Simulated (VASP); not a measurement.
# NaWO3 (Pmm2) in VASP: single point with PBEsol

Aim: the single point of NaWO3 with PBEsol.

Program: VASP 6.6.1. These are calculated values, not measurements. Logs are shortened: lines on timing, memory, paths and dates and some standing lists are left out, and cuts for length are marked.

## 1. The cell of the first run

Symmetry: Pmm2, No. 25, orthorhombic system. Conventional cell: a = 3.850 Å, b = 3.850 Å, c = 3.850 Å, α = 90.00°, β = 90.00°, γ = 90.00°. Within 3.2 Å of Na (site symmetry mm2) lie 12 O at 2.43 to 3.06 Å. W (site symmetry mm2) has 6 O at 1.93 to 1.98 Å within 2.6 Å. Within 2.6 Å of O (site symmetry mm2) lie 2 W at 1.98 Å and 2 Na at 2.43 Å and 2 O at 2.43 Å. Within 2.6 Å of O (site symmetry mm2) lie 2 W at 1.93 Å and 2 O at 2.43 Å. Within 2.6 Å of O (site symmetry mm2) lie 2 W at 1.93 Å.

## 2. Single point, PBEsol (atom 3 (O) moved by (-0.450, +0.000) A along x and z)

INCAR reads:

```
  PREC = Accurate
  ENCUT = 520
  EDIFF = 1E-6
  ISMEAR = 0
  SIGMA = 0.15
  LREAL = F
  LASPH = T
  NELM = 80
  ALGO = Normal
  ISIF = 2
  LWAVE = F
  LCHARG = F
  GGA = PS
  NBANDS = 28
```

KPOINTS reads:

```
Automatic mesh
0
Gamma
  12 12 12
```

POSCAR reads:

```
NaWO3
1.0
    3.8500000000      0.0000000000      0.0000000000
    0.0000000000      3.8500000000      0.0000000000
    0.0000000000      0.0000000000      3.8500000000
Na W O
1 1 3
Direct
    0.0000000000      0.0000000000      0.0000000000
    0.5000000000      0.5000000000      0.5000000000
    0.3831168831      0.5000000000      0.0000000000
    0.0000000000      0.5000000000      0.5000000000
    0.5000000000      0.0000000000      0.5000000000
```

Potentials or basis: VASP PAW PBE potentials, release 64 (Na_pv, W_sv, O).

Command:

```
$ cat potpaw_PBE.64/Na_pv/POTCAR potpaw_PBE.64/W_sv/POTCAR potpaw_PBE.64/O/POTCAR > POTCAR
$ mpirun -np 1 vasp_std > vasp.out
```

OUTCAR:

```text
PREC = Accurate
   ENCUT = 520
   EDIFF = 1E-6
   ISMEAR = 0
   LREAL = F
   LASPH = T
   NELM = 80
   ISIF = 2
   GGA = PS

 ion  position               nearest neighbor table
   1  0.000  0.000  0.000-
   2  0.500  0.500  0.500-   4 1.93   5 1.93   5 1.93   4 1.93   3 1.98   3 1.98
   3  0.383  0.500  0.000-   2 1.98   2 1.98
   4  0.000  0.500  0.500-   2 1.93   2 1.93
   5  0.500  0.000  0.500-   2 1.93   2 1.93

  LATTYP: Found a simple cubic cell.
 ALAT       =     3.8500000000

  Lattice vectors:

 A1 = (   3.8500000000,   0.0000000000,   0.0000000000)
 A2 = (   0.0000000000,   3.8500000000,   0.0000000000)
 A3 = (   0.0000000000,   0.0000000000,   3.8500000000)

Analysis of symmetry for initial positions (statically):
=====================================================================
 Subroutine PRICEL returns:
 Original cell was already a primitive cell.

 Routine SETGRP: Setting up the symmetry group for a
 simple cubic supercell.

 Subroutine GETGRP returns: Found  4 space group operations
 (whereof  4 operations were pure point group operations)
 out of a pool of 48 trial point group operations.

The static configuration has the point symmetry C_2v.

Analysis of symmetry for dynamics (positions and initial velocities):
=====================================================================
 Subroutine PRICEL returns:
 Original cell was already a primitive cell.

 Routine SETGRP: Setting up the symmetry group for a
 simple cubic supercell.

 Subroutine GETGRP returns: Found  4 space group operations
 (whereof  4 operations were pure point group operations)
 out of a pool of 48 trial point group operations.

The dynamic configuration has the point symmetry C_2v.

 Subroutine INISYM returns: Found  4 space group operations
 (whereof  4 operations are pure point group operations),
 and found     1 'primitive' translations

----------------------------------------------------------------------------------------

                                     Primitive cell

  volume of cell :      57.0666

  direct lattice vectors                    reciprocal lattice vectors
     3.850000000  0.000000000  0.000000000     0.259740260  0.000000000  0.000000000
     0.000000000  3.850000000  0.000000000     0.000000000  0.259740260  0.000000000
     0.000000000  0.000000000  3.850000000     0.000000000  0.000000000  0.259740260

  length of vectors
     3.850000000  3.850000000  3.850000000     0.259740260  0.259740260  0.259740260

  position of ions in fractional coordinates (direct lattice)
     0.000000000  0.000000000  0.000000000
     0.500000000  0.500000000  0.500000000
     0.383116883  0.500000000  0.000000000
     0.000000000  0.500000000  0.500000000
     0.500000000  0.000000000  0.500000000

  ion indices of the primitive-cell ions
   primitive index   ion index
                 1           1
                 2           2
                 3           3
                 4           4
                 5           5

----------------------------------------------------------------------------------------

 KPOINTS: Automatic mesh

Automatic generation of k-mesh.
 Grid dimensions read from file:
 generate k-points for:   12   12   12

 Generating k-lattice:

  Cartesian coordinates                     Fractional coordinates (reciprocal lattice)
     0.021645022  0.000000000  0.000000000     0.083333333  0.000000000  0.000000000
     0.000000000  0.021645022  0.000000000     0.000000000  0.083333333  0.000000000
     0.000000000  0.000000000  0.021645022     0.000000000  0.000000000  0.083333333

  Length of vectors
     0.021645022  0.021645022  0.021645022

  Shift w.r.t. Gamma in fractional coordinates (k-lattice)
     0.000000000  0.000000000  0.000000000

 Subroutine IBZKPT returns following result:
 ===========================================

 Found    343 irreducible k-points:

 Following reciprocal coordinates:
            Coordinates               Weight
  0.000000  0.000000  0.000000      1.000000
  0.083333  0.000000  0.000000      2.000000
  0.000000  0.083333  0.000000      2.000000
  0.000000  0.000000  0.083333      2.000000
  0.166667  0.000000  0.000000      2.000000
  0.000000  0.166667  0.000000      2.000000
[... 16 lines left out ...]
  0.166667  0.083333  0.000000      4.000000
  0.000000  0.166667  0.083333      4.000000
 [... further k-points ...]
   k-points           NKPTS =    343   k-points in BZ     NKDIM =    343   number of bands    NBANDS=     28
   number of dos      NEDOS =    301   number of ions     NIONS =      5
   total plane-waves  NPLWV =  27000
   dimension x,y,z NGX =    30 NGY =   30 NGZ =   30
   dimension x,y,z NGXF=    60 NGYF=   60 NGZF=   60
   ions per type =               1   1   3
   NGX,Y,Z   is equivalent  to a cutoff of  12.95, 12.95, 12.95 a.u.
   NGXF,Y,Z  is equivalent  to a cutoff of  25.91, 25.91, 25.91 a.u.
 SYSTEM =  unknown system
   PREC   = accura    normal or accurate (medium, high low for compatibility)
   ISTART =      0    job   : 0-new  1-cont  2-samecut
   ICHARG =      2    charge: 1-file 2-atom 10-const
   ISPIN  =      1    spin polarized calculation?
   LNONCOLLINEAR =      F non collinear calculations
   LSORBIT =      F    spin-orbit coupling
   LASPH  =      T    aspherical Exc in radial PAW
   ENCUT  =  520.0 eV  38.22 Ry    6.18 a.u.   7.16  7.16  7.16*2*pi/ulx,y,z
   NELM   =     80;   NELMIN=  2; NELMDL= -5     # of ELM steps
   EDIFF  = 0.1E-05   stopping-criterion for ELM
   LREAL  =      F    real-space projection
   EDIFFG = 0.1E-04   stopping-criterion for IOM
   NSW    =      0    number of steps for IOM
   IBRION =     -1    ionic relax: 0-MD 1-quasi-New 2-CG
   NFREE  =      0    steps in history (QN), initial steepest desc. (CG)
   ISIF   =      2    stress and relaxation
   ISYM   =      2    0-nonsym 1-usesym 2-fastsym
   POTIM  = 0.5000    time-step for ionic-motion
   TEBEG  =    0.0;   TEEND  =   0.0 temperature during run
   PSTRESS=    0.0 pullay stress
   NELECT =      39.0000    total number of electrons
   NUPDOWN=      -1.0000    fix difference up-down
   EMIN   =  10.00;   EMAX   =-10.00  energy-range for DOS
   EFERMI =   0.00;   METHOD = LEGACY
   ISMEAR =     0;   SIGMA  =   0.15  broadening in eV -4-tet -1-fermi 0-gaus
   EFERMI_NEDOS =   21; number of points for ismear=-14 and -15
   IALGO  =     38    algorithm
   IMIX   =      4    mixing-type and parameters
     AMIX     =   0.40;   BMIX     =  1.00
     AMIX_MAG =   1.60;   BMIX_MAG =  1.00
  volume/ion in A,a.u.               =      11.41        77.02
  Fermi-wavevector in a.u.,A,eV,Ry     =   1.442012  2.725008 28.291948  2.079400
  Thomas-Fermi vector in A             =   2.560580
   LORBIT       =      0    0 simple, 1 ext, 2 COOP (PROOUT), +10 PAW based schemes
   GGA     = PS    functional components
   LHFCALC =     F    Hartree Fock is set to
   AEXX    =    0.0000 exact exchange contribution
   IVDW    =     0    specifies the selected vdW correction
   LEPSILON=     F    determine dielectric tensor
   LRPA    =     F    only Hartree local field effects (RPA)
 non-spin polarized calculation
 Gauss-broadening in eV      SIGMA  =   0.15
  energy-cutoff  :      520.00
  volume of cell :       57.07
 maximum number of plane-waves:      1568
 NGX is ok and might be reduce to    30
   NGX = 15   NGY = 15   NGZ = 15

 number of electron      39.0000038 magnetization

 Free energy of the ion-electron system (eV)
  ---------------------------------------------------
  ext. energy  EPLUGINS =         0.00000000
  ---------------------------------------------------
  free energy    TOTEN  =       -40.98893447 eV

  energy without entropy =      -40.97299245  energy(sigma->0) =      -40.98096346

 E-fermi :   6.2664     XC(G=0): -11.1407

 val. band max:        6.2642640232   @ k =   0.0000   0.0000   0.2500
 cond. band min:       6.2697185583   @ k =   0.0833   0.4167   0.3333
 fundamental gap:      0.0054545351
 Fermi energy:         6.2664197577

 k-point     1 :       0.0000    0.0000    0.0000
  band No.  band energies     occupation
      1     -70.0102      2.00000
      2     -34.3499      2.00000
      3     -34.2673      2.00000
      4     -34.2458      2.00000
      5     -18.0841      2.00000
      6     -18.0806      2.00000
[... 20 lines left out ...]
     27      14.7951      0.00000
     28      17.2345      0.00000

 k-point     2 :       0.0833    0.0000    0.0000
  band No.  band energies     occupation
      1     -70.0101      2.00000
      2     -34.3553      2.00000
      3     -34.2670      2.00000
      4     -34.2456      2.00000
      5     -18.0871      2.00000
      6     -18.0804      2.00000
[... 20 lines left out ...]
     27      14.8489      0.00000
     28      17.2833      0.00000

 k-point     3 :       0.0000    0.0833    0.0000
  band No.  band energies     occupation
      1     -70.0101      2.00000
      2     -34.3497      2.00000
      3     -34.2726      2.00000
      4     -34.2456      2.00000
      5     -18.0842      2.00000
      6     -18.0804      2.00000
[... 20 lines left out ...]
     27      14.8361      0.00000
     28      17.1826      0.00000

 k-point     4 :       0.0000    0.0000    0.0833
  band No.  band energies     occupation
      1     -70.0101      2.00000
      2     -34.3497      2.00000
      3     -34.2671      2.00000
      4     -34.2504      2.00000
      5     -18.0844      2.00000
      6     -18.0833      2.00000
[... 20 lines left out ...]
     27      14.8421      0.00000
     28      17.1904      0.00000

 k-point     5 :       0.1667    0.0000    0.0000
  band No.  band energies     occupation
      1     -70.0100      2.00000
      2     -34.3699      2.00000
      3     -34.2664      2.00000
      4     -34.2449      2.00000
      5     -18.0953      2.00000
      6     -18.0801      2.00000
[... 20 lines left out ...]
     27      15.0840      0.00000
     28      17.4931      0.00000

 k-point     6 :       0.0000    0.1667    0.0000
  band No.  band energies     occupation
      1     -70.0100      2.00000
      2     -34.3491      2.00000
      3     -34.2873      2.00000
      4     -34.2449      2.00000
      5     -18.0860      2.00000
      6     -18.0801      2.00000
[... 463 lines left out ...]
      5     -18.0846      2.00000
      6     -18.0831      2.00000
[... 20 lines left out ...]
     27      14.8623      0.00000
     28      17.1568      0.00000

 k-point    22 :       0.0833    0.0000    0.0833
  band No.  band energies     occupation
      1     -70.0101      2.00000
      2     -34.3551      2.00000
      3     -34.2668      2.00000
      4     -34.2502      2.00000
      5     -18.0873      2.00000
      6     -18.0831      2.00000
[... 20 lines left out ...]
     27      14.8922      0.00000
     28      17.2028      0.00000

 k-point    23 :       0.1667    0.0833    0.0000
  band No.  band energies     occupation
      1     -70.0100      2.00000
      2     -34.3696      2.00000
      3     -34.2717      2.00000
      4     -34.2446      2.00000
      5     -18.0950      2.00000
      6     -18.0800      2.00000
[... 20 lines left out ...]
     27      15.0428      0.00000
     28      17.2110      0.00000

 k-point    24 :       0.0000    0.1667    0.0833
  band No.  band energies     occupation
      1     -70.0100      2.00000
      2     -34.3489      2.00000
      3     -34.2871      2.00000
      4     -34.2495      2.00000
      5     -18.0864      2.00000
      6     -18.0825      2.00000
[... 20 lines left out ...]
     27      14.9868      0.00000
     28      17.1871      0.00000

 [... further k-points ...]

------------------------ aborting loop because EDIFF is reached ----------------------------------------

  FORCE on cell =-STRESS in cart. coord.  units (eV):
  Direction    XX          YY          ZZ          XY          YZ          ZX
  --------------------------------------------------------------------------------------
  -------------------------------------------------------------------------------------
  Total        1.5554558      2.1072582      0.8810389      0.0000000      0.0000000      0.0000000
  in kB       43.6702879     59.1624496     24.7356577      0.0000000      0.0000000      0.0000000
  external PRESSURE =      42.5227984 kB  Pullay stress =       0.0000000 kB

 VOLUME and BASIS-vectors are now :
 -----------------------------------------------------------------------------
  energy-cutoff  :      520.00
  volume of cell :       57.07
      direct lattice vectors                 reciprocal lattice vectors
     3.850000000  0.000000000  0.000000000     0.259740260  0.000000000  0.000000000
     0.000000000  3.850000000  0.000000000     0.000000000  0.259740260  0.000000000
     0.000000000  0.000000000  3.850000000     0.000000000  0.000000000  0.259740260

 POSITION                                       TOTAL-FORCE (eV/Angst)
 -----------------------------------------------------------------------------------
      0.00000      0.00000      0.00000         0.073039      0.000000      0.000000
      1.92500      1.92500      1.92500        -0.405953      0.000000      0.000000
      1.47500      1.92500      0.00000         2.109618      0.000000      0.000000
      0.00000      1.92500      1.92500        -2.238015      0.000000      0.000000
      1.92500      0.00000      1.92500         0.461312      0.000000      0.000000
 -----------------------------------------------------------------------------------
    total drift:                                0.000235      0.000000     -0.000000

  FREE ENERGIE OF THE ION-ELECTRON SYSTEM (eV)
  ---------------------------------------------------
  free  energy   TOTEN  =       -40.9889344714 eV

  energy  without entropy=      -40.9729924508  energy(sigma->0) =      -40.98096346
```

Run time: 4.6 min. Hardware: 1 thread of Intel Xeon 6975P-C (Granite Rapids), shared host; peak memory 0.54 GiB.

What came out:

```
Free energy            : -40.9889 eV
Pressure               : 4.3 GPa
Largest force          : 2.238 eV/Å
Band gap on the k mesh : zero (an odd number of electrons rules out a gap without spin polarisation)
```

Forces in eV/Å, atoms in the order of the input:
```
Na   0.073  0.000  0.000
W   -0.406  0.000  0.000
O    2.110  0.000  0.000
O   -2.238  0.000  0.000
O    0.461  0.000  0.000
```

Caveat: the cell differs from its parent crystal (atom 3 (O) moved by (-0.450, +0.000) A along x and z); the cell stands under pressure; the PAW data sets were made with another functional, which shifts forces and pressure a little; spin-orbit coupling is left out, which moves the levels of the heavy elements; an odd number of electrons without spin polarisation forces a metal; a magnetic or distorted state may lie lower.
